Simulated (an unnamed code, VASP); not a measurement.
# SrB6 in two plane-wave programs

Aim: how closely do two programs agree when they are given the same cell, functional and k mesh? The cell is taken from a series of VASP runs on this material, whose earlier steps may have relaxed, scaled or displaced it; both programs get it as it stands.

Calculated with the unnamed code; plane waves, with VASP 6.6.1 beside it; relaxation of cell and atoms at LDA.

**1. The structure**

The structure is cubic, space group Pm-3m (No. 221). Conventional cell: a = 4.139 Å, b = 4.139 Å, c = 4.139 Å, α = 90.00°, β = 90.00°, γ = 90.00°. Sr has 24 B at 3.04 Å nearest. Nearest to B lie 6 B at 1.68 to 2.46 Å and 4 Sr at 3.04 Å. Farther neighbours are not listed.

**2. VASP: relaxation of cell and atoms, LDA**

The relaxed volume is the usual yardstick between codes: its relative difference is about their pressure difference at one cell divided by the bulk modulus.

Lines of VASP's logs that name or quote its potential files are left out.

File INCAR:

```
SYSTEM = SrB6
PREC = Accurate
ENCUT = 450
EDIFF = 1E-06
NELM = 100
ISMEAR = 0
SIGMA = 0.03
LREAL = .FALSE.
ALGO = Normal
GGA = CA
NBANDS = 21
LORBIT = 11
LWAVE = .FALSE.
LCHARG = .FALSE.
KPAR = 8
IBRION = 2
NSW = 50
ISIF = 3
EDIFFG = -0.006
```

File POSCAR:

```
SrB6
1.0
    4.1385446671      0.0000000000      0.0000000000
    0.0000000000      4.1385446671      0.0000000000
    0.0000000000      0.0000000000      4.1385446671
Sr B
1 6
Direct
    0.0000000000      0.0000000000      0.0000000000
    0.7971811529      0.5000000000      0.5000000000
    0.5000000000      0.7971811529      0.5000000000
    0.5000000000      0.2028188471      0.5000000000
    0.5000000000      0.5000000000      0.2028188471
    0.5000000000      0.5000000000      0.7971811529
    0.2028188471      0.5000000000      0.5000000000
```

File KPOINTS:

```
Automatic mesh
0
Gamma
6 6 6
0 0 0
```

The projector-augmented-wave data sets are Sr_sv and B (LDA family, release 64).

On the command line:

```bash
$ mpirun -np 8 vasp_std
```

Numbers of over 12 decimals in the logs are rounded to 6 here.

The log of the run:

```text
[banner, memory and clock lines left out]
running    8 mpi-ranks, on    1 nodes
 distrk:  each k-point on    1 cores,    8 groups
 distr:  one band on    1 cores,    1 groups

 POSCAR found type information on POSCAR SrB
 POSCAR found :  2 types and       7 ions
|                                                                             |
|           W    W    AA    RRRRR   N    N  II  N    N   GGGG   !!!           |
|           W    W   A  A   R    R  NN   N  II  NN   N  G    G  !!!           |
|           W    W  A    A  R    R  N N  N  II  N N  N  G       !!!           |
|           W WW W  AAAAAA  RRRRR   N  N N  II  N  N N  G  GGG   !            |
|           WW  WW  A    A  R   R   N   NN  II  N   NN  G    G                |
|           W    W  A    A  R    R  N    N  II  N    N   GGGG   !!!           |
|                                                                             |
|     For optimal performance we recommend to set                             |
|       NCORE = 2 up to number-of-cores-per-socket                            |
|     NCORE specifies how many cores store one orbital (NPAR=cpu/NCORE).      |
|     This setting can greatly improve the performance of VASP for DFT.       |
|     The default, NCORE=1 might be grossly inefficient on modern             |
|     multi-core architectures or massively parallel machines. Do your        |
|     Unfortunately you need to use the default for GW and RPA                |
|     calculations (for HF NCORE is supported but not extensively tested      |
|     yet).                                                                   |
|                                                                             |

 LDA part: xc-table for (Slater(with rela. corr.)+CA(PZ))
 , standard interpolation
 POSCAR, INCAR and KPOINTS ok, starting setup
 FFT: planning ... GRIDC
 FFT: planning ... GRID_SOFT
 FFT: planning ... GRID
 WAVECAR not read
 entering main loop
       N       E                     dE             d eps       ncg     rms          rms(c)
DAV:   1     0.808388795950E+02    0.80839E+02   -0.12703E+04   840   0.112E+03
DAV:   2    -0.507501492169E+02   -0.13159E+03   -0.12623E+03  1092   0.229E+02
DAV:   3    -0.554144269216E+02   -0.46643E+01   -0.46507E+01  1360   0.397E+01
DAV:   4    -0.554721766110E+02   -0.57750E-01   -0.57687E-01  1163   0.357E+00
DAV:   5    -0.554735331215E+02   -0.13565E-02   -0.13564E-02  1191   0.467E-01    0.141E+01
DAV:   6    -0.507585043997E+02    0.47150E+01   -0.63542E+00  1064   0.136E+01    0.113E+01
DAV:   7    -0.499296555178E+02    0.82885E+00   -0.50159E+00  1147   0.113E+01    0.763E+00
DAV:   8    -0.499926316248E+02   -0.62976E-01   -0.11292E+00  1049   0.569E+00    0.141E+00
DAV:   9    -0.499244370499E+02    0.68195E-01   -0.38266E-01  1078   0.316E+00    0.822E-01
DAV:  10    -0.499231682692E+02    0.12688E-02   -0.25067E-02  1105   0.846E-01    0.438E-01
DAV:  11    -0.499229160514E+02    0.25222E-03   -0.10569E-03  1112   0.182E-01    0.128E-01
DAV:  12    -0.499228292556E+02    0.86796E-04   -0.50186E-04  1092   0.114E-01    0.658E-02
DAV:  13    -0.499228275648E+02    0.16908E-05   -0.57508E-05  1114   0.413E-02    0.175E-02
DAV:  14    -0.499228278128E+02   -0.24795E-06   -0.15612E-06   881   0.681E-03
   1 F= -.49922828E+02 E0= -.49922816E+02  d E =-.499228E+02
 curvature:   0.00 expect dE= 0.000E+00 dE for cont linesearch  0.000E+00
 trial: gam= 0.00000 g(F)=  0.497E-06 g(S)=  0.307E-07 ort = 0.000E+00 (trialstep = 0.100E+01)
 search vector abs. value=  0.528E-06
 reached required accuracy - stopping structural energy minimisation
```

Hardware: 8 MPI ranks of Intel Xeon Platinum 8488C (Sapphire Rapids), shared host.

From OUTCAR (step 2):

```text
ion  position               nearest neighbor table
   1  0.000  0.000  0.000-   2 3.04   3 3.04   4 3.04   7 3.04   2 3.04   3 3.04   4 3.04   7 3.04
                             2 3.04   7 3.04   2 3.04   7 3.04   3 3.04   4 3.04   3 3.04   4 3.04
   2  0.797  0.500  0.500-   7 1.68   4 1.74   5 1.74   6 1.74   3 1.74   1 3.04   1 3.04   1 3.04
                             1 3.04
   3  0.500  0.797  0.500-   4 1.68   2 1.74   5 1.74   6 1.74   7 1.74   1 3.04   1 3.04   1 3.04
                             1 3.04
   4  0.500  0.203  0.500-   3 1.68   2 1.74   5 1.74   6 1.74   7 1.74   1 3.04   1 3.04   1 3.04
                             1 3.04
   5  0.500  0.500  0.203-   6 1.68   3 1.74   4 1.74   2 1.74   7 1.74   1 3.04   1 3.04   1 3.04
                             1 3.04
   6  0.500  0.500  0.797-   5 1.68   3 1.74   4 1.74   2 1.74   7 1.74   1 3.04   1 3.04   1 3.04
                             1 3.04
   7  0.203  0.500  0.500-   2 1.68   3 1.74   4 1.74   5 1.74   6 1.74   1 3.04   1 3.04   1 3.04
                             1 3.04

  LATTYP: Found a simple cubic cell.
 ALAT       =     4.1385446671

 Subroutine GETGRP returns: Found 48 space group operations
 (whereof 48 operations were pure point group operations)

The static configuration has the point symmetry O_h .

 Found     20 irreducible k-points:

   k-points           NKPTS =     20   k-points in BZ     NKDIM =     20   number of bands    NBANDS=     21

   dimension x,y,z NGX =    30 NGY =   30 NGZ =   30
   dimension x,y,z NGXF=    60 NGYF=   60 NGZF=   60

   ENCUT  =  450.0 eV  33.07 Ry    5.75 a.u.   7.16  7.16  7.16*2*pi/ulx,y,z

   NELECT =      28.0000    total number of electrons

 k-points in reciprocal lattice and weights: Automatic mesh
   0.00000000  0.00000000  0.00000000       0.005
   0.16666667  0.00000000  0.00000000       0.028
   0.33333333  0.00000000  0.00000000       0.028
   0.50000000  0.00000000  0.00000000       0.014
   0.16666667  0.16666667  0.00000000       0.056
   0.33333333  0.16666667  0.00000000       0.111
   0.50000000  0.16666667  0.00000000       0.056
   0.33333333  0.33333333  0.00000000       0.056
   0.50000000  0.33333333  0.00000000       0.056
[...]
0.50000000  0.50000000  0.33333333       0.028
   0.50000000  0.50000000  0.50000000       0.005

 average (electrostatic) potential at core
       1 -35.5248       2 -31.7367       3 -31.7367       4 -31.7367       5 -31.7367
       6 -31.7367       7 -31.7367

 E-fermi :   4.6227

 k-point     1 :       0.0000    0.0000    0.0000
  band No.  band energies     occupation
    ...
     10      -0.5383      2.00000
     11      -0.5383      2.00000
     12       4.2818      2.00000
     13       4.2818      2.00000
     14       4.2818      2.00000
     15       7.4442      0.00000
     16       7.4442      0.00000
     17       7.4442      0.00000
     18       8.6527      0.00000
     19       8.6527      0.00000
    ...

 k-point     2 :       0.1667    0.0000    0.0000
  band No.  band energies     occupation
    ...
     10      -0.4364      2.00000
     11       0.5869      2.00000
     12       3.6517      2.00000
     13       3.6517      2.00000
     14       4.3700      2.00000
     15       6.1478      0.00000
     16       8.1508      0.00000
     17       8.1508      0.00000
     18       8.9436      0.00000
     19      10.2040      0.00000
    ...

 k-point     3 :       0.3333    0.0000    0.0000
  band No.  band energies     occupation
    ...
     10      -0.2029      2.00000
     11       2.1739      2.00000
     12       2.8094      2.00000
     13       2.8094      2.00000
     14       4.5653      1.99315
     15       4.8847      0.00000
     16       8.4055      0.00000
     17       8.4055      0.00000
     18       9.3537      0.00000
     19      10.0734      0.00000
    ...

  Total       -0.0012192     -0.0012192     -0.0012192      0.0000000     -0.0000000     -0.0000000
  in kB       -0.0275567     -0.0275567     -0.0275567      0.0000000     -0.0000000     -0.0000000
  external PRESSURE =      -0.0275567 kB  Pullay stress =       0.0000000 kB

  energy-cutoff  :      450.00
  volume of cell :       70.88
      direct lattice vectors                 reciprocal lattice vectors
     4.138544667  0.000000000  0.000000000     0.241630834  0.000000000  0.000000000
     0.000000000  4.138544667  0.000000000     0.000000000  0.241630834  0.000000000
     0.000000000  0.000000000  4.138544667     0.000000000  0.000000000  0.241630834

 POSITION                                       TOTAL-FORCE (eV/Angst)
 -----------------------------------------------------------------------------------
      0.00000      0.00000      0.00000         0.000000     -0.000000      0.000000
      3.29917      2.06927      2.06927         0.001311     -0.000000      0.000000
      2.06927      3.29917      2.06927        -0.000000      0.001311      0.000000
      2.06927      0.83937      2.06927         0.000000     -0.001311     -0.000000
      2.06927      2.06927      0.83937         0.000000      0.000000     -0.001311
      2.06927      2.06927      3.29917        -0.000000     -0.000000      0.001311
      0.83937      2.06927      2.06927        -0.001311     -0.000000     -0.000000
 -----------------------------------------------------------------------------------
    total drift:                                0.000000      0.000000      0.000000

  FREE ENERGIE OF THE ION-ELECTRON SYSTEM (eV)
  ---------------------------------------------------
  free  energy   TOTEN  =       -49.9228278128 eV

  energy  without entropy=      -49.9228043990  energy(sigma->0) =      -49.92281611

 reached required accuracy - stopping structural energy minimisation

 total charge
# of ion       s       p       d       tot
------------------------------------------
    1        1.999   5.780   0.242   8.021
    2        0.697   1.390   0.000   2.088
    3        0.697   1.390   0.000   2.088
    4        0.697   1.390   0.000   2.088
    5        0.697   1.390   0.000   2.088
    6        0.697   1.390   0.000   2.088
    7        0.697   1.390   0.000   2.088
--------------------------------------------------
tot          6.183  14.121   0.242  20.546

[... 3 further parts left out ...]
```

CONTCAR:

```
SrB6
   1.00000000000000
     4.1385446670999997    0.0000000000000000    0.0000000000000000
     0.0000000000000000    4.1385446670999997    0.0000000000000000
     0.0000000000000000    0.0000000000000000    4.1385446670999997
  Sr              B
     1     6
Direct
     0.0000000000000000    0.0000000000000000    0.0000000000000000
     0.7971811529000021    0.5000000000000000    0.5000000000000000
     0.5000000000000000    0.7971811529000021    0.5000000000000000
     0.5000000000000000    0.2028188470999979    0.5000000000000000
     0.5000000000000000    0.5000000000000000    0.2028188470999979
     0.5000000000000000    0.5000000000000000    0.7971811529000021
     0.2028188470999979    0.5000000000000000    0.5000000000000000
```

**3. The unnamed code: relaxation of cell and atoms, LDA**

The unnamed code runs on its default PAW (the set named soft_2) files.

The same cell, functional (in two slightly different forms), mesh and smearing now go to the unnamed code, which takes its cutoff from its data sets.

File input.yaml:

```yaml
crystal:
  lattice:
    - [4.1385446671, 0.0, 0.0]
    - [0.0, 4.1385446671, 0.0]
    - [0.0, 0.0, 4.1385446671]
  atoms:
    - { symbol: Sr, position: [0.0, 0.0, 0.0] }
    - { symbol: B, position: [0.7971811529, 0.5, 0.5] }
    - { symbol: B, position: [0.5, 0.7971811529, 0.5] }
    - { symbol: B, position: [0.5, 0.2028188471, 0.5] }
    - { symbol: B, position: [0.5, 0.5, 0.2028188471] }
    - { symbol: B, position: [0.5, 0.5, 0.7971811529] }
    - { symbol: B, position: [0.2028188471, 0.5, 0.5] }
hamiltonian:
  xc: lda
  pseudopotentials: { kind: paw }
kpoints:
  mp_grid: { grid: [6, 6, 6] }
scf:
  occupations: { method: gaussian, width: 0.03 }
relax:
  f_tol: 0.01
  max_steps: 60
  cell: { stress_tol: 0.05 }
output:
  forces: true
  stress: true
```

On the command line:

```bash
$ dft run input.yaml --threads 4 --pin off --max-ram 9216MiB --backend cpu --events-out ev --progress --plain --runs-dir out
```

The log of the run:

```text
Engine: dft, aarch64-unknown-linux-gnu
Pseudopotentials: kind: paw
Pseudopotential: Sr, paw, valence charge 10, recommended cutoff 420 eV (normal), Sr.paw
Pseudopotential: B, paw, valence charge 3, recommended cutoff 420 eV (normal), B.paw
Functional definition: SPW92
  exchange = slater_x
  correlation = pw_c
Crystal: 7 atoms, lattice volume = 70.883 Å³
Basis set: ecut = 420 eV, 1357 PW (Γ)
Bands: 21, of which v1, the nominal top of the filled ones, is band 14 counted from 1 (13 counted from 0)
Symmetry: 48 space group operations
Space group: Pm-3m (ITA 221), of the structure as read, at distance tolerance 4.1e-5 Å
k-points: 20 of 216
Non-local potential: Sr, projectors of the file, l = 0: 3, l = 1: 2, l = 2: 2
Non-local potential: B, projectors of the file, l = 0: 2, l = 1: 2, l = 2: 1
PAW form: soft (Blöchl's): semilocal exchange-correlation on the pseudo side does not see the compensation charge
PAW frozen core: Sr, regenerated for the run's functional, and the local potential with it (the file was generated under x = pbe(κ = 0.804, μ = 0.219515), c = pbe(β = 0.066725))
PAW frozen core: B, regenerated for the run's functional, and the local potential with it (the file was generated under x = pbe(κ = 0.804, μ = 0.219515), c = pbe(β = 0.066725))
PAW one-centre angular grid: Sr, 110 points (default); XC on 64 Gauss nodes
PAW one-centre angular grid: B, 110 points (default); XC on 64 Gauss nodes
Initial density: superposition of atomic densities (neutral atoms: chi_scale 0, normalization atom), corrected by the library's trained network
Initial wavefunctions: pseudopotential atomic-orbital guess
Functional: x = slater, c = lda
SCF iter   1: F=—  HF=-4346.203601 eV  |F-HF|=—  |Δ(HF+E_count)|=         —  Δρ=4.60e-3  dr2=7.13e-3  ethr=1.77e-3  ⟨swp⟩=9.8  Hψ=2966  notcnv=0  defer=1
preconditioner: auto → Resta (q_TF=auto, 2.337 Å⁻¹)  ε∞=3.9  [insulator: Δε(μ)=0.108 eV  Ē_g=13.094 eV  σ=0.030 eV  W_gap=0.99  n_scr=18 (ndim 8)  ℏωp=22.5 eV  f_vac=0.000  D(μ)=0.06/eV (n_scr^D=0)  ε∞_Penn≈3.9]
SCF iter   2: F=—  HF=-4346.201807 eV  |F-HF|=—  |Δ(HF+E_count)|=   1.79e-3  Δρ=2.57e-3  dr2=4.21e-3  ethr=2.55e-5  ⟨swp⟩=2.1  Hψ=837  notcnv=0  defer=21
SCF iter   3: F=—  HF=-4346.200662 eV  |F-HF|=—  |Δ(HF+E_count)|=   1.15e-3  Δρ=6.16e-4  dr2=3.71e-4  ethr=1.51e-5  ⟨swp⟩=2.2  Hψ=674  notcnv=0  defer=22
SCF iter   4: F=—  HF=-4346.200565 eV  |F-HF|=—  |Δ(HF+E_count)|=   9.71e-5  Δρ=2.44e-4  dr2=6.05e-5  ethr=1.32e-6  ⟨swp⟩=2.6  Hψ=628  notcnv=0  defer=22
SCF iter   5: F=—  HF=-4346.200544 eV  |F-HF|=—  |Δ(HF+E_count)|=   2.05e-5  Δρ=2.63e-5  dr2=4.85e-7  ethr=2.16e-7  ⟨swp⟩=2.4  Hψ=656  notcnv=0  defer=22
SCF iter   6: F=-4346.200544 eV  HF=-4346.200544 eV  |F-HF|=3.23e-9  |Δ(HF+E_count)|=   1.39e-7  Δρ=5.82e-6  dr2=1.92e-8  ethr=3.57e-10  ⟨swp⟩=5.0  Hψ=1571  notcnv=0
SCF 1 converged in 6 iterations: F = -4346.200544 eV  dr2 = 1.92e-8
  greatest PAW one-centre occupation: 0.986 electrons in one spin orbital (limit 2), on the Sr atom at site 0 (counted from 0), in its partial waves of l = 0
relax step   1: F+E_penalty+E_count = -4346.20054447 eV  Δ(F+E_penalty+E_count) = +0.000e0 eV  max|allowed force component| = 2.066e-2 eV/Å  Δτ_max = 0.0000 Å  P = -0.432 GPa  Ω = 70.883 Å³  (6 SCF iters, dr2 threshold 1.00e-7 eV, accepted)
[...]
relax step   2: F+E_penalty+E_count = -4346.20095330 eV  Δ(F+E_penalty+E_count) = -4.088e-4 eV  max|allowed force component| = 1.853e-2 eV/Å  Δτ_max = 0.0001 Å  P = -0.157 GPa  Ω = 70.764 Å³  energy of the carried Pulay correction = +2.017e-4 eV  (3 SCF iters, dr2 threshold 4.67e-7 eV, accepted)
[...]
relax step   3: F+E_penalty+E_count = -4346.20109601 eV  Δ(F+E_penalty+E_count) = -1.427e-4 eV  max|allowed force component| = 5.078e-3 eV/Å  Δτ_max = 0.0001 Å  P = -0.004 GPa  Ω = 70.703 Å³  energy of the carried Pulay correction = +3.036e-4 eV  (4 SCF iters, dr2 threshold 6.18e-8 eV, accepted)
[...]
relax step   4: F+E_penalty+E_count = -4346.20080133 eV  Δ(F+E_penalty+E_count) = +2.947e-4 eV  max|allowed force component| = 4.929e-3 eV/Å  Δτ_max = 0.0000 Å  P = -0.009 GPa  Ω = 70.703 Å³  stress off target by 9.22e-3 GPa  SCF on the basis re-selected at this cell (its energy is not comparable with the rows above)  (4 SCF iters)
basis re-selected at this cell: Δ(F+E_penalty+E_count) = +2.947e-4 eV, ΔP = -0.005 GPa vs the last step (what re-selecting the basis moved, of the pressure what is left beyond the Pulay correction that the steps carried, after the strain that the cell walked since its last selection, with what the two solves' SCF thresholds leave and, on support functions, any second-order correction that the steps lacked; it is no m [...]
SCF converged after 4 iterations
Free energy (F): -4346.200801 eV
Harris-Foulkes:  -4346.200801 eV  (|F-HF|=1.27e-11)
Internal energy: -4346.200772 eV  (E = F + TS)
E sigma→0 (E₀):  -4346.200787 eV
Entropy (-TS):   -0.000029 eV (-0.004 meV/atom)
Fermi energy:    9.046516 eV
--- Per-component energies (eV) ---
  E_band       = -21.563307
  E_kinetic    = 551.940733
  E_local      = -732.009229  (includes V_loc(G=0)·N_el)
  E_nonlocal   = 278.388598
  E_hartree    = 169.390370
  E_xc         = -368.011950
  E_vxc        = -395.991481  (∫ρ·V_xc dr)
  E_paw        = -3033.152816  (= ΣΔE_a)
  E_vpaw       = -62.672671  (= ΣTr[D̂ρ^β])
  E_aug_tail   = -0.000021  (compensation charges beyond the density's cutoff)
  E_ewald      = -1213.315598
  E_core_change = 0.569141  (= ΣΔE_core)
  E_smearing   = -0.000029  (= −TS)
  E_closure    = -0.000000  (closes the sum)
  Σ components = -4346.200801   (vs F -4346.200801, Δ=0.00e0)
--- Forces (eV/Å), atoms counted from 1 ---
  atom   1  Sr    -0.00000000    -0.00000000    -0.00000000
  atom   2  B     -0.00492918    -0.00000000     0.00000000
  atom   3  B     -0.00000000    -0.00492918     0.00000000
  atom   4  B      0.00000000     0.00492918    -0.00000000
  atom   5  B     -0.00000000     0.00000000     0.00492918
  atom   6  B      0.00000000    -0.00000000    -0.00492918
  atom   7  B      0.00492918     0.00000000    -0.00000000
  max |Σ_I F_I| component: 1.91e-17 eV/Å
--- Stress (GPa, compression-positive) ---
       -0.009223      -0.000000       0.000000
       -0.000000      -0.009223       0.000000
        0.000000       0.000000      -0.009223
  P = ⅓ Tr σ = -0.0092 GPa (-0.092 kbar)
--- Relaxed structure (3 steps of the walk, 3 accepted, 1 SCFs on fresh bases) ---
  F+E_penalty+E_count = -4346.20080133 eV   max|allowed force component| = 4.929e-3 eV/Å   (the final SCF, on the basis selected at the relaxed cell)
  cell:  # Å, volume = 70.7035 Å³
    - [4.135045, 0, 0]
    - [0, 4.135045, 0]
    - [0, 0, 4.135045]
  atoms:
    - { symbol: Sr, position: [0, 0, 0] }
    - { symbol: B, position: [0.797171, 0.5, 0.5] }
    - { symbol: B, position: [0.5, 0.797171, 0.5] }
    - { symbol: B, position: [0.5, 0.202829, 0.5] }
    - { symbol: B, position: [0.5, 0.5, 0.202829] }
    - { symbol: B, position: [0.5, 0.5, 0.797171] }
    - { symbol: B, position: [0.202829, 0.5, 0.5] }
```

Run time: 2 s. Hardware: 4 threads of Arm Neoverse V1, shared host; peak memory 0.35 GiB; 6.8 s of CPU time.

**4. Comparison**

Known differences besides the potentials themselves: the two LDA forms differ slightly; both relaxations stop at a tolerance, which leaves soft axes loose, and VASP keeps its plane-wave basis; the cutoff is 420 eV in the unnamed code and 450 eV in VASP; VASP's log shows a relativistic correction to its local exchange, the unnamed code's none; the unnamed code adds a Pulay correction to the stress that steers its cell, VASP none. Total energies have different zeros and are not compared.

Both answers:

| quantity | unnamed code | VASP | difference |
| --- | --- | --- | --- |
| volume (Å³) | 70.70 | 70.88 | -0.25 % |
| edge a after relaxation, in the typed setting (Å) | 4.135 | 4.138 | -0.08 % |

The walks stopped with -0.01 GPa left in the unnamed code and 0.00 GPa in VASP; each walk ends within a tolerance, so the volume difference is uncertain by about these residues over the bulk modulus, most in soft cells.

**5. Outcome**

* difference in volume (relaxation of cell and atoms, LDA): -0.25 %

In words: The difference in volume is -0.25 % (relaxation of cell and atoms, LDA), within the 1.2 % picked in this series as the mark of a large difference, as far as the stopping tolerances let one tell. Such differences can come from data sets, numerical settings and the points named under the comparisons, not from the functional's error against experiment.

[Lines on the potential files, build, host, timing and source positions are cut from VASP's logs without a mark.]

[Logs are printed without paths, hosts, clocks, repeated set-up lines and the standing remarks that a program may print on its own settings, such as how far it seeks lower states.]

[Hosts, paths, dates, database ids (printed as entryN), source tags and the programs' standing remarks are cut or masked in the printed files.]
